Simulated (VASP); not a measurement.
# NF3 on the (0 0 1) face of WS2, part 3 of 5

Does NF3 stick to the (0 0 1) face of WS2, and does it stay whole? The molecule starts over a top site, tilted. The start is a cell from a database of measured crystal structures.

VASP 6.6.1, plane waves and PAW; the level of theory is named at each step.

So far. Step 2 (Surface relaxation): The run ended after 5 ionic steps, 0.059 eV below its first step, once the forces on the free atoms met EDIFFG = -0.03. Step 3 (Vacuum level and density of states): The vacuum levels are read from the flat parts of the potential; both faces agree, as the slab has next to no dipole.

## (4) The free molecule

This step: RPBE with D3(BJ); plane waves and PAW (F, N) (VASP 6.6.1).

System of this step: NF3. The cell holds 4 atoms: 3 F and 1 N. Its edges and angles: a = 13.000 Å, b = 13.500 Å, c = 14.000 Å, α = 90.0°, β = 90.0°, γ = 90.0°. Vacuum lies along a, b and c.

The adsorption energy needs the molecule on its own, relaxed in a large box with the same cutoff and functional.

Contents of INCAR:

```
SYSTEM = NF3
PREC = Normal
ENCUT = 400
EDIFF = 1E-05
NELM = 120
ISMEAR = 0
SIGMA = 0.01
LREAL = Auto
ALGO = Fast
GGA = RP
IVDW = 12
NBANDS = 19
LORBIT = 11
LWAVE = .FALSE.
LCHARG = .FALSE.
NCORE = 4
IBRION = 2
NSW = 40
ISIF = 2
EDIFFG = -0.03
POTIM = 0.4
MAXMIX = 40
ISYM = 0
```

Contents of POSCAR:

```
NF3
1.0
   13.0000000000      0.0000000000      0.0000000000
    0.0000000000     13.5000000000      0.0000000000
    0.0000000000      0.0000000000     14.0000000000
F N
3 1
Direct
    0.5580367300      0.4423888700      0.5604785600
    0.4419632700      0.5576111300      0.5605857100
    0.5443523600      0.5415509000      0.4394142900
    0.4894065500      0.4901609300      0.5045928600
```

Contents of KPOINTS:

```
Automatic mesh
0
Gamma
1 1 1
0 0 0
```

PAW data sets: F and N (PBE family, release 64).

Launch:

```console
$ mpirun -np 4 vasp_gam
```

Log:

```text
[banner, memory and clock lines left out]
running    4 mpi-ranks, on    1 nodes
 distrk:  each k-point on    4 cores,    1 groups
 distr:  one band on    4 cores,    1 groups

 POSCAR found type information on POSCAR F N
 POSCAR found :  2 types and       4 ions
|                                                                             |
|               ----> ADVICE to this user running VASP <----                  |
|                                                                             |
|     You have a (more or less) 'small supercell' and for smaller cells       |
|     it is recommended to use the reciprocal-space projection scheme!        |
|     The real-space optimization is not efficient for small cells and it     |
|     is also less accurate ...                                               |
|     Therefore, set LREAL=.FALSE. in the INCAR file.                         |
|                                                                             |

 [... a notice as in an earlier step ...]

 LDA part: xc-table for (Slater+PW92), standard interpolation
 POSCAR, INCAR and KPOINTS ok, starting setup
 FFT: planning ... GRIDC
 FFT: planning ... GRID_SOFT
 FFT: planning ... GRID
 WAVECAR not read
 entering main loop
       N       E                     dE             d eps       ncg     rms          rms(c)
DAV:   1     0.264980225679E+03    0.26498E+03   -0.65523E+03    54   0.642E+02
DAV:   2     0.908528228373E+02   -0.17413E+03   -0.17302E+03    73   0.156E+02
DAV:   3    -0.497259952704E+01   -0.95825E+02   -0.95609E+02    60   0.859E+01
DAV:   4    -0.161118913740E+02   -0.11139E+02   -0.11129E+02    44   0.408E+01
DAV:   5    -0.162710534790E+02   -0.15916E+00   -0.15906E+00    60   0.515E+00    0.102E+01
RMM:   6    -0.146826706779E+02    0.15884E+01   -0.43404E+00    38   0.124E+01    0.515E+00
RMM:   7    -0.145259246020E+02    0.15675E+00   -0.59201E-01    38   0.526E+00    0.233E+00
RMM:   8    -0.145176765823E+02    0.82480E-02   -0.18173E-01    38   0.304E+00    0.395E-01
RMM:   9    -0.145173985800E+02    0.27800E-03   -0.20657E-02    40   0.978E-01    0.172E-01
RMM:  10    -0.145181058943E+02   -0.70731E-03   -0.60164E-03    39   0.471E-01    0.913E-02
RMM:  11    -0.145180884425E+02    0.17452E-04   -0.13208E-03    39   0.233E-01    0.298E-02
RMM:  12    -0.145182203747E+02   -0.13193E-03   -0.23595E-04    39   0.828E-02    0.101E-02
RMM:  13    -0.145182604025E+02   -0.40028E-04   -0.53998E-05    30   0.341E-02    0.554E-03
RMM:  14    -0.145183478182E+02   -0.87416E-04   -0.17211E-05    26   0.208E-02    0.263E-03
RMM:  15    -0.145183636326E+02   -0.15814E-04   -0.79899E-06    24   0.106E-02    0.182E-03
RMM:  16    -0.145184044110E+02   -0.40778E-04   -0.10352E-05    25   0.113E-02    0.186E-03
RMM:  17    -0.145184141434E+02   -0.97324E-05   -0.23317E-06    20   0.698E-03
   1 F= -.14691304E+02 E0= -.14691304E+02  d E =-.146913E+02
 curvature:   0.00 expect dE= 0.000E+00 dE for cont linesearch  0.000E+00
 trial: gam= 0.00000 g(F)=  0.188E+01 g(S)=  0.000E+00 ort = 0.000E+00 (trialstep = 0.100E+01)
 search vector abs. value=  0.188E+01
 bond charge predicted
       N       E                     dE             d eps       ncg     rms          rms(c)
DAV:   1    -0.143340833249E+02    0.18432E+00   -0.36546E+02    38   0.157E+02    0.755E+00
RMM:   2    -0.142178445203E+02    0.11624E+00   -0.10992E+01    38   0.262E+01    0.358E+00
RMM:   3    -0.142328486785E+02   -0.15004E-01   -0.10377E+00    38   0.841E+00    0.206E+00
RMM:   4    -0.142796932195E+02   -0.46845E-01   -0.35525E-01    38   0.400E+00    0.117E+00
RMM:   5    -0.142824516716E+02   -0.27585E-02   -0.10333E-01    38   0.243E+00    0.444E-01
RMM:   6    -0.142854271231E+02   -0.29755E-02   -0.15078E-02    39   0.841E-01    0.359E-01
RMM:   7    -0.142854391708E+02   -0.12048E-04   -0.10186E-02    38   0.575E-01    0.197E-01
RMM:   8    -0.142856211244E+02   -0.18195E-03   -0.18101E-03    39   0.253E-01    0.345E-02
RMM:   9    -0.142864019281E+02   -0.78080E-03   -0.55899E-04    39   0.120E-01    0.334E-02
RMM:  10    -0.142868362647E+02   -0.43434E-03   -0.26739E-04    37   0.695E-02    0.347E-02
RMM:  11    -0.142869650218E+02   -0.12876E-03   -0.77774E-05    34   0.494E-02    0.125E-02
RMM:  12    -0.142871345105E+02   -0.16949E-03   -0.45534E-05    31   0.304E-02    0.170E-02
RMM:  13    -0.142872069126E+02   -0.72402E-04   -0.21163E-05    26   0.272E-02    0.969E-03
RMM:  14    -0.142872474568E+02   -0.40544E-04   -0.58912E-06    25   0.124E-02    0.563E-03
RMM:  15    -0.142872744304E+02   -0.26974E-04   -0.33213E-06    25   0.968E-03    0.288E-03
RMM:  16    -0.142872827392E+02   -0.83088E-05   -0.13014E-06    21   0.633E-03
   2 F= -.14452964E+02 E0= -.14452964E+02  d E =0.238340E+00
[...]
3 F= -.15065907E+02 E0= -.15065907E+02  d E =-.374603E+00
[...]
4 F= -.15065800E+02 E0= -.15065800E+02  d E =-.374497E+00
[...]
5 F= -.15068685E+02 E0= -.15068685E+02  d E =-.288416E-02
[...]
6 F= -.15068787E+02 E0= -.15068787E+02  d E =-.298645E-02
[...]
7 F= -.15068791E+02 E0= -.15068791E+02  d E =-.385023E-05
 trial-energy change:   -0.000004  1 .order    0.000015   -0.000997    0.001027
 step:   0.4554(harm=  0.4554)  dis= 0.00140  next Energy=   -15.069032 (dE=-0.245E-03)
 bond charge predicted
       N       E                     dE             d eps       ncg     rms          rms(c)
DAV:   1    -0.148983661398E+02   -0.36508E-03   -0.51064E-02    44   0.191E+00    0.797E-02
RMM:   2    -0.148983531657E+02    0.12974E-04   -0.98330E-04    38   0.260E-01    0.836E-03
RMM:   3    -0.148983700482E+02   -0.16882E-04   -0.67458E-05    35   0.722E-02    0.213E-03
RMM:   4    -0.148983731731E+02   -0.31249E-05   -0.85053E-06    25   0.234E-02
   8 F= -.15069053E+02 E0= -.15069053E+02  d E =-.265993E-03
 curvature:  -0.23 expect dE=-0.102E-05 dE for cont linesearch -0.202E-06
 trial: gam=-0.02513 g(F)=  0.446E-05 g(S)=  0.000E+00 ort = 0.309E-04 (trialstep = 0.831E+00)
 search vector abs. value=  0.359E-05
 reached required accuracy - stopping structural energy minimisation
```

Run time: 52 s. Hardware: 4 MPI ranks of Intel Xeon Platinum 8488C (Sapphire Rapids), shared host; peak memory 1.1 GiB.

OUTCAR, selected parts (step 4):

```text
 Found      1 irreducible k-points:

   k-points           NKPTS =      1   k-points in BZ     NKDIM =      1   number of bands    NBANDS=     19

   dimension x,y,z NGX =    64 NGY =   70 NGZ =   70
   dimension x,y,z NGXF=   128 NGYF=  140 NGZF=  140

   ENCUT  =  400.0 eV  29.40 Ry    5.42 a.u.  21.20 22.02 22.83*2*pi/ulx,y,z

   NELECT =      26.0000    total number of electrons

 Edisp (eV)   -0.17078

 E-fermi :  -8.7081

 k-point     1 :       0.0000    0.0000    0.0000
  band No.  band energies     occupation
    ...
      9     -11.5367      2.00000
     10     -10.5257      2.00000
     11     -10.5242      2.00000
     12     -10.1283      2.00000
     13      -8.8066      2.00000
     14      -2.3164      0.00000
     15      -1.9692      0.00000
     16      -1.9657      0.00000
     17      -0.2805      0.00000
     18       0.4832      0.00000
    ...

 Edisp (eV)   -0.17068

  Total      -3.76802    -3.81585    -3.65797    -0.21416    -0.15022    -0.15042
  in kB      -2.45708    -2.48826    -2.38531    -0.13965    -0.09796    -0.09809
  external pressure =       -2.44 kB  Pullay stress =        0.00 kB

  energy-cutoff  :      400.00
  volume of cell :     2457.00
      direct lattice vectors                 reciprocal lattice vectors
    13.000000000  0.000000000  0.000000000     0.076923077  0.000000000  0.000000000
     0.000000000 13.500000000  0.000000000     0.000000000  0.074074074  0.000000000
     0.000000000  0.000000000 14.000000000     0.000000000  0.000000000  0.071428571

 POSITION                                       TOTAL-FORCE (eV/Angst)
 -----------------------------------------------------------------------------------
      7.28373      5.97652      7.86880         0.001791      0.002347      0.000984
      5.74998      7.55652      7.86995        -0.006518     -0.003550     -0.004891
      7.10285      7.33620      6.14755         0.000615      0.000249      0.002622
      6.30231      6.55888      7.02470         0.004112      0.000955      0.001286
 -----------------------------------------------------------------------------------
    total drift:                                0.004908     -0.003615     -0.010705

  FREE ENERGIE OF THE ION-ELECTRON SYSTEM (eV)
  ---------------------------------------------------
  free  energy   TOTEN  =       -15.0690529221 eV

  energy  without entropy=      -15.0690529221  energy(sigma->0) =      -15.06905292

 total charge
# of ion       s       p       d       tot
------------------------------------------
    1        1.802   4.273   0.000   6.075
    2        1.802   4.273   0.000   6.075
    3        1.802   4.273   0.000   6.075
    4        1.370   2.010   0.000   3.380
--------------------------------------------------
tot          6.777  14.828   0.000  21.606

[... 1 part as in an earlier step ...]

[... 3 further parts left out ...]
```

CONTCAR:

```
NF3
   1.00000000000000
    13.0000000000000000    0.0000000000000000    0.0000000000000000
     0.0000000000000000   13.5000000000000000    0.0000000000000000
     0.0000000000000000    0.0000000000000000   14.0000000000000000
  F               N
     3     1
Direct
     0.5602872949214642    0.4427048596744309    0.5620568333137436
     0.4423058891064592    0.5597419244265620    0.5621392723194759
     0.5463728608892424    0.5434220850074803    0.4391108582679652
     0.4847928650828303    0.4858429608915261    0.5017644560988178
```

Relaxation path:

```csv
step,energy less that of the first step (eV),largest force (eV/Å)
1,0.0000,5.4277
2,0.2383,5.5476
3,-0.3746,0.2076
4,-0.3745,0.2328
5,-0.3774,0.0946
6,-0.3775,0.1281
7,-0.3775,0.1284
8,-0.3777,0.0089
```

The atoms that moved most (Å):

```csv
atom,dx,dy,dz,length
N4,-0.060,-0.058,-0.040,0.093
F1,0.029,0.004,0.022,0.037
F3,0.026,0.025,-0.004,0.037
F2,0.004,0.029,0.022,0.036
```

The relaxed structure:

```cif
data_structure
_symmetry_space_group_name_H-M 'P 1'
_symmetry_Int_Tables_number 1
_cell_length_a 13.0000
_cell_length_b 13.5000
_cell_length_c 14.0000
_cell_angle_alpha 90.000
_cell_angle_beta 90.000
_cell_angle_gamma 90.000
_cell_volume 2457.00
loop_
_atom_site_label
_atom_site_type_symbol
_atom_site_fract_x
_atom_site_fract_y
_atom_site_fract_z
_atom_site_occupancy
F1 F 0.56029 0.44270 0.56206 1
F2 F 0.44231 0.55974 0.56214 1
F3 F 0.54637 0.54342 0.43911 1
N4 N 0.48479 0.48584 0.50176 1
```

This step gave:

* electronic cycles: 70
* electrons: 26
* free energy (TOTEN): -15.07 eV
* gap between the highest filled and lowest empty level: 6.490 eV

The run ended after 8 ionic steps, 0.378 eV below its first step, once the forces on the free atoms met EDIFFG = -0.03.

Energy at zero smearing: -15.06905 eV.

(Continued in part 4 of 5.)

[Lines on the potential files, build, host, timing and source positions are cut from VASP's logs without a mark.]

[Logs are printed without paths, hosts, clocks, repeated set-up lines and the standing remarks that a program may print on its own settings, such as how far it seeks lower states.]

[Hosts, paths, dates, database ids (printed as entryN), source tags and the programs' standing remarks are cut or masked in the printed files.]

[Runs that stopped without an error message from VASP are left out.]

[In band tables of VASP the shares of atoms and orbitals are scaled to a sum of 1 inside the atoms' spheres.]
